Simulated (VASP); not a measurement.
# A VASP 6.6.1 single-point calculation on TlF

INCAR

```
LASPH = .TRUE.
NELM = 83
LCHARG = .FALSE.
NBANDS = 17
PREC = Accurate
IBRION = -1
ISYM = 0
NSW = 0
GGA = PE
ENCUT = 500
ISMEAR = -1
LWAVE = .FALSE.
ISIF = 2
SIGMA = 0.02
LREAL = .FALSE.
EDIFF = 1E-7
```

KPOINTS

```
KPOINTS created by Atomic Simulation Environment
0
Gamma
4 4 4
0 0 0
```

POSCAR

```
Tl F
 1.0000000000000000
     0.0000000000000000    2.7563748141000000    2.8794897487000002
     2.7560686215999999    0.0000000000000000    2.8794897487000002
     2.7560686215999999    2.7563748141000000    0.0000000000000000
 Tl  F
   1   1
Cartesian
  0.0000000000000000  0.0000000000000000  0.0000000000000000
  2.7560686215999999  2.7563748141000000  2.8794897487000002
```

The recommended PBE PAW datasets give the neutral cell 20 valence electrons.

Command

```
mpirun -np 1 vasp_std
```

Task: Predict the outcome of this run.

Result: It converged. Results: gap between bands v and c on the k mesh 2.07 eV; least direct gap on the k mesh 2.07 eV; pressure 1.7 GPa. Band v is the last that the valence electrons fill when counted band by band, and c is the next.

OSZICAR

```
N       E                     dE             d eps       ncg     rms          rms(c)
DAV:   1     0.976098883074E+02    0.97610E+02   -0.10695E+04  1288   0.105E+03
DAV:   2    -0.593311825891E+01   -0.10354E+03   -0.10065E+03  1387   0.256E+02
DAV:   3    -0.873538452461E+01   -0.28023E+01   -0.27964E+01  1514   0.393E+01
DAV:   4    -0.874810088127E+01   -0.12716E-01   -0.12716E-01  1551   0.291E+00
DAV:   5    -0.874820675870E+01   -0.10588E-03   -0.10588E-03  1454   0.265E-01    0.627E+00
DAV:   6    -0.748287909599E+01    0.12653E+01   -0.46063E+00  1260   0.182E+01    0.315E+00
DAV:   7    -0.745398885475E+01    0.28890E-01   -0.32612E-01  1249   0.350E+00    0.157E+00
DAV:   8    -0.743320112463E+01    0.20788E-01   -0.75894E-02  1270   0.236E+00    0.352E-01
DAV:   9    -0.743264010889E+01    0.56102E-03   -0.65067E-03  1506   0.483E-01    0.105E-01
DAV:  10    -0.743330763006E+01   -0.66752E-03   -0.10977E-03  1252   0.250E-01    0.503E-02
DAV:  11    -0.743321804489E+01    0.89585E-04   -0.17251E-04  1352   0.866E-02    0.185E-02
DAV:  12    -0.743321115507E+01    0.68898E-05   -0.40803E-05  1340   0.442E-02    0.419E-03
DAV:  13    -0.743321257197E+01   -0.14169E-05   -0.61619E-06  1287   0.134E-02    0.239E-03
DAV:  14    -0.743321235754E+01    0.21443E-06   -0.55552E-07  1512   0.554E-03    0.602E-04
DAV:  15    -0.743321232327E+01    0.34271E-07   -0.59485E-08   790   0.137E-03
   1 F= -.74332123E+01 E0= -.74332123E+01  d E =-.106248E-11
```

On sound settings PBE gives a gap of 2.08 eV on its mesh and a pressure of 1.7 GPa for the intended cell.

Time and hardware: the VASP run behind this (2 atoms in its input) needed 26 s of wall time on one MPI rank of Intel Xeon Platinum 8488C. The host was shared with other jobs, which can slow a run.
